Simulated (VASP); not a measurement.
# MoPt (P-6m2) in VASP: further runs

Runs on MoPt. Level: PBEsol. Tasks: single point.

All numbers are computed with VASP 6.6.1; they aren't measurements. Logs are shortened: lines on timing, memory, paths and dates and some standing lists are left out, and cuts for length are marked.

### 1 The cell of the first run

Symmetry: P-6m2, No. 187, hexagonal system. The conventional cell has a = 2.539 Å, b = 2.539 Å, c = 4.527 Å, α = 90.00°, β = 90.00°, γ = 120.00°. Mo (site symmetry -6m2) is surrounded by 6 Mo at 2.54 Å and 6 Pt at 2.70 Å. Pt (site symmetry -6m2) is surrounded by 6 Pt at 2.54 Å and 6 Mo at 2.70 Å.

The cell comes from a database or a generator and needn't be the stable form of this composition.

### 2 Single point, PBEsol (strain -0.1000 x Voigt [1, 1, 0, 0, 0, 0], atoms carried along)

INCAR reads:

```
SYSTEM = MoPt
PREC = Accurate
ENCUT = 520
EDIFF = 1E-6
ISMEAR = 0
SIGMA = 0.15
LREAL = .FALSE.
LASPH = .TRUE.
NELM = 60
ALGO = Fast
ISIF = 2
LWAVE = .FALSE.
LCHARG = .FALSE.
GGA = PS
NBANDS = 19
```

KPOINTS reads:

```
Automatic mesh
0
G
  21 21 10
  0 0 0
```

POSCAR reads:

```
MoPt
1.0
    2.5393272546      0.0000000000      0.0000000000
   -1.2696636273      2.1991219110      0.0000000000
    0.0000000000      0.0000000000      4.5270880000
Mo Pt
1 1
Direct
    0.6666666667      0.3333333333      0.0000000000
    0.3333333333      0.6666666667      0.5000000000
```

Potentials or basis: VASP PAW PBE potentials, release 64 (Mo_sv, Pt).

Command:

```
cat potpaw_PBE.64/Mo_sv/POTCAR potpaw_PBE.64/Pt/POTCAR > POTCAR
mpirun -np 1 vasp_std > vasp.out
```

OUTCAR:

```text
SYSTEM = MoPt
   PREC = Accurate
   ENCUT = 520
   EDIFF = 1E-6
   ISMEAR = 0
   LREAL = .FALSE.
   LASPH = .TRUE.
   NELM = 60
   ISIF = 2
   GGA = PS

 ion  position               nearest neighbor table
   1  0.667  0.333  0.000-   2 2.70   2 2.70   2 2.70   2 2.70   2 2.70   2 2.70
   2  0.333  0.667  0.500-   1 2.70   1 2.70   1 2.70   1 2.70   1 2.70   1 2.70

  LATTYP: Found a hexagonal cell.
 ALAT       =     2.5393272546
 C/A-ratio  =     1.7827903008

  Lattice vectors:

 A1 = (   2.5393272546,   0.0000000000,   0.0000000000)
 A2 = (  -1.2696636273,   2.1991219110,   0.0000000000)
 A3 = (   0.0000000000,   0.0000000000,   4.5270880000)

Analysis of symmetry for initial positions (statically):
=====================================================================
 Subroutine PRICEL returns:
 Original cell was already a primitive cell.

 Routine SETGRP: Setting up the symmetry group for a
 hexagonal supercell.

 Subroutine GETGRP returns: Found 12 space group operations
 (whereof 12 operations were pure point group operations)
 out of a pool of 24 trial point group operations.

The static configuration has the point symmetry D_3h.

Analysis of symmetry for dynamics (positions and initial velocities):
=====================================================================
 Subroutine PRICEL returns:
 Original cell was already a primitive cell.

 Routine SETGRP: Setting up the symmetry group for a
 hexagonal supercell.

 Subroutine GETGRP returns: Found 12 space group operations
 (whereof 12 operations were pure point group operations)
 out of a pool of 24 trial point group operations.

The dynamic configuration has the point symmetry D_3h.

 Subroutine INISYM returns: Found 12 space group operations
 (whereof 12 operations are pure point group operations),
 and found     1 'primitive' translations

----------------------------------------------------------------------------------------

                                     Primitive cell

  volume of cell :      25.2806

  direct lattice vectors                    reciprocal lattice vectors
     2.539327255  0.000000000  0.000000000     0.393805091  0.227363475  0.000000000
    -1.269663627  2.199121911  0.000000000     0.000000000  0.454726950  0.000000000
     0.000000000  0.000000000  4.527088000     0.000000000  0.000000000  0.220892547

  length of vectors
     2.539327255  2.539327255  4.527088000     0.454726950  0.454726950  0.220892547

  position of ions in fractional coordinates (direct lattice)
     0.666666667  0.333333333  0.000000000
     0.333333333  0.666666667  0.500000000

  ion indices of the primitive-cell ions
   primitive index   ion index
                 1           1
                 2           2

----------------------------------------------------------------------------------------

 KPOINTS: Automatic mesh

Automatic generation of k-mesh.
 Grid dimensions read from file:
 generate k-points for:   21   21   10

 Generating k-lattice:

  Cartesian coordinates                     Fractional coordinates (reciprocal lattice)
     0.018752623  0.010826832  0.000000000     0.047619048  0.000000000  0.000000000
     0.000000000  0.021653664  0.000000000     0.000000000  0.047619048  0.000000000
     0.000000000  0.000000000  0.022089255     0.000000000  0.000000000  0.100000000

  Length of vectors
     0.021653664  0.021653664  0.022089255

  Shift w.r.t. Gamma in fractional coordinates (k-lattice)
     0.000000000  0.000000000  0.000000000

 Subroutine IBZKPT returns following result:
 ===========================================

 Found    288 irreducible k-points:

 Following reciprocal coordinates:
            Coordinates               Weight
  0.000000  0.000000  0.000000      1.000000
  0.047619  0.000000  0.000000      6.000000
  0.095238  0.000000  0.000000      6.000000
  0.142857 -0.000000  0.000000      6.000000
  0.190476  0.000000  0.000000      6.000000
  0.238095  0.000000  0.000000      6.000000
[... 16 lines left out ...]
  0.142857  0.095238  0.000000     12.000000
  0.190476  0.095238  0.000000     12.000000
 [... further k-points ...]
   k-points           NKPTS =    288   k-points in BZ     NKDIM =    288   number of bands    NBANDS=     19
   number of dos      NEDOS =    301   number of ions     NIONS =      2
   total plane-waves  NPLWV =  14400
   dimension x,y,z NGX =    20 NGY =   20 NGZ =   36
   dimension x,y,z NGXF=    40 NGYF=   40 NGZF=   72
   ions per type =               1   1
   NGX,Y,Z   is equivalent  to a cutoff of  13.09, 13.09, 13.22 a.u.
   NGXF,Y,Z  is equivalent  to a cutoff of  26.19, 26.19, 26.44 a.u.
 SYSTEM =  MoPt
   PREC   = accura    normal or accurate (medium, high low for compatibility)
   ISTART =      0    job   : 0-new  1-cont  2-samecut
   ICHARG =      2    charge: 1-file 2-atom 10-const
   ISPIN  =      1    spin polarized calculation?
   LNONCOLLINEAR =      F non collinear calculations
   LSORBIT =      F    spin-orbit coupling
   LASPH  =      T    aspherical Exc in radial PAW
   ENCUT  =  520.0 eV  38.22 Ry    6.18 a.u.   4.72  4.72  8.42*2*pi/ulx,y,z
   NELM   =     60;   NELMIN=  2; NELMDL= -5     # of ELM steps
   EDIFF  = 0.1E-05   stopping-criterion for ELM
   LREAL  =      F    real-space projection
   EDIFFG = 0.1E-04   stopping-criterion for IOM
   NSW    =      0    number of steps for IOM
   IBRION =     -1    ionic relax: 0-MD 1-quasi-New 2-CG
   NFREE  =      0    steps in history (QN), initial steepest desc. (CG)
   ISIF   =      2    stress and relaxation
   ISYM   =      2    0-nonsym 1-usesym 2-fastsym
   POTIM  = 0.5000    time-step for ionic-motion
   TEBEG  =    0.0;   TEEND  =   0.0 temperature during run
   PSTRESS=    0.0 pullay stress
   NELECT =      24.0000    total number of electrons
   NUPDOWN=      -1.0000    fix difference up-down
   EMIN   =  10.00;   EMAX   =-10.00  energy-range for DOS
   EFERMI =   0.00;   METHOD = LEGACY
   ISMEAR =     0;   SIGMA  =   0.15  broadening in eV -4-tet -1-fermi 0-gaus
   EFERMI_NEDOS =   21; number of points for ismear=-14 and -15
   IALGO  =     68    algorithm
   IMIX   =      4    mixing-type and parameters
     AMIX     =   0.40;   BMIX     =  1.00
     AMIX_MAG =   1.60;   BMIX_MAG =  1.00
  volume/ion in A,a.u.               =      12.64        85.30
  Fermi-wavevector in a.u.,A,eV,Ry     =   1.608976  3.040524 35.222820  2.588804
  Thomas-Fermi vector in A             =   2.704760
   LORBIT       =      0    0 simple, 1 ext, 2 COOP (PROOUT), +10 PAW based schemes
   GGA     = PS    functional components
   LHFCALC =     F    Hartree Fock is set to
   AEXX    =    0.0000 exact exchange contribution
   IVDW    =     0    specifies the selected vdW correction
   LEPSILON=     F    determine dielectric tensor
   LRPA    =     F    only Hartree local field effects (RPA)
 non-spin polarized calculation
 RMM-DIIS sequential band-by-band and
 Gauss-broadening in eV      SIGMA  =   0.15
  energy-cutoff  :      520.00
  volume of cell :       25.28
 maximum number of plane-waves:       695
 NGX is ok and might be reduce to    20
   NGX =  9   NGY =  9   NGZ = 17

 number of electron      24.0000003 magnetization

 Free energy of the ion-electron system (eV)
  ---------------------------------------------------
  ext. energy  EPLUGINS =         0.00000000
  ---------------------------------------------------
  free energy    TOTEN  =       -17.92578380 eV

  energy without entropy =      -17.91235322  energy(sigma->0) =      -17.91906851

 E-fermi :  15.7099     XC(G=0): -14.7224

 val. band max:       15.7026542218   @ k =   0.2857   0.2857   0.2000
 cond. band min:      15.7169393520   @ k =   0.3333   0.0952   0.2000
 fundamental gap:      0.0142851302
 Fermi energy:        15.7098605544

 k-point     1 :       0.0000    0.0000    0.0000
  band No.  band energies     occupation
      1     -45.4644      2.00000
      2     -19.7390      2.00000
      3     -18.1369      2.00000
      4     -18.1369      2.00000
      5       4.2381      2.00000
      6       7.8788      2.00000
[... 11 lines left out ...]
     18      29.4711      0.00000
     19      29.9924      0.00000

 k-point     2 :       0.0476    0.0000    0.0000
  band No.  band energies     occupation
      1     -45.4535      2.00000
      2     -19.7298      2.00000
      3     -18.2004      2.00000
      4     -18.1507      2.00000
      5       4.3509      2.00000
      6       7.9604      2.00000
[... 11 lines left out ...]
     18      29.7280      0.00000
     19      30.1939      0.00000

 k-point     3 :       0.0952    0.0000    0.0000
  band No.  band energies     occupation
      1     -45.4216      2.00000
      2     -19.7028      2.00000
      3     -18.3833      2.00000
      4     -18.1907      2.00000
      5       4.6798      2.00000
      6       8.1861      2.00000
[... 11 lines left out ...]
     18      30.4510      0.00000
     19      30.7458      0.00000

 k-point     4 :       0.1429   -0.0000    0.0000
  band No.  band energies     occupation
      1     -45.3711      2.00000
      2     -19.6602      2.00000
      3     -18.6642      2.00000
      4     -18.2529      2.00000
      5       5.1923      2.00000
      6       8.4937      2.00000
[... 11 lines left out ...]
     18      31.4394      0.00000
     19      31.4662      0.00000

 k-point     5 :       0.1905    0.0000    0.0000
  band No.  band energies     occupation
      1     -45.3062      2.00000
      2     -19.6056      2.00000
      3     -19.0126      2.00000
      4     -18.3312      2.00000
      5       5.8180      2.00000
      6       8.7480      2.00000
[... 11 lines left out ...]
     18      31.6488      0.00000
     19      32.1639      0.00000
[... 334 lines left out ...]
      2     -20.6999      2.00000
      3     -19.3043      2.00000
      4     -18.7707      2.00000
      5       6.5478      2.00000
      6       7.9215      2.00000
[... 11 lines left out ...]
     18      26.8279      0.00000
     19      28.7655      0.00000

 k-point    22 :       0.0952    0.0952    0.0000
  band No.  band energies     occupation
      1     -45.3424      2.00000
      2     -19.6360      2.00000
      3     -18.8028      2.00000
      4     -18.3063      2.00000
      5       5.4958      2.00000
      6       8.6869      2.00000
[... 11 lines left out ...]
     18      31.9543      0.00000
     19      31.9672      0.00000

 k-point    23 :       0.1429    0.0952    0.0000
  band No.  band energies     occupation
      1     -45.2801      2.00000
      2     -19.5836      2.00000
      3     -19.1136      2.00000
      4     -18.4012      2.00000
      5       6.1270      2.00000
      6       8.9797      2.00000
[... 11 lines left out ...]
     18      32.3776      0.00000
     19      32.3825      0.00000

 k-point    24 :       0.1905    0.0952    0.0000
  band No.  band energies     occupation
      1     -45.2091      2.00000
      2     -19.5239      2.00000
      3     -19.4543      2.00000
      4     -18.5076      2.00000
      5       6.7681      2.00000
      6       8.9821      2.00000
[... 11 lines left out ...]
     18      31.3801      0.00000
     19      31.6589      0.00000

 [... further k-points ...]
[... 5 lines left out ...]
  --------------------------------------------------------------------------------------
  -------------------------------------------------------------------------------------
  Total       15.1630117     15.1630117      6.4705672      0.0000000      0.0000000      0.0000000
  in kB      960.9684645    960.9684645    410.0775729      0.0000000      0.0000000      0.0000000
  external PRESSURE =     777.3381673 kB  Pullay stress =       0.0000000 kB

 VOLUME and BASIS-vectors are now :
 -----------------------------------------------------------------------------
  energy-cutoff  :      520.00
  volume of cell :       25.28
      direct lattice vectors                 reciprocal lattice vectors
     2.539327255  0.000000000  0.000000000     0.393805091  0.227363475  0.000000000
    -1.269663627  2.199121911  0.000000000     0.000000000  0.454726950  0.000000000
     0.000000000  0.000000000  4.527088000     0.000000000  0.000000000  0.220892547

 POSITION                                       TOTAL-FORCE (eV/Angst)
 -----------------------------------------------------------------------------------
      1.26966      0.73304      0.00000         0.000000     -0.000000      0.000000
     -0.00000      1.46608      2.26354        -0.000000      0.000000      0.000000
 -----------------------------------------------------------------------------------
    total drift:                               -0.000000      0.000000      0.000000

  FREE ENERGIE OF THE ION-ELECTRON SYSTEM (eV)
  ---------------------------------------------------
  free  energy   TOTEN  =       -17.9257838022 eV

  energy  without entropy=      -17.9123532163  energy(sigma->0) =      -17.91906851
```

It took 2.2 min on 1 thread of Intel Xeon Platinum 8259CL at 2.50GHz (Skylake/Cascade Lake), shared host; peak memory 0.26 GiB.

Results:

- Free energy: -17.9258 eV
- Pressure: 77.7 GPa
- Band gap on the k mesh: none (metal or under the smearing width)

Caveat: the cell as given lies far from equilibrium; so large a pressure means that the cell lies far from this level's equilibrium, or that cutoff or potentials fall short; the potentials were made for another functional, which shifts forces and pressure. Spin-orbit coupling is left out, which matters for the levels of Pt.

(Part 1 of 2 ends here.)
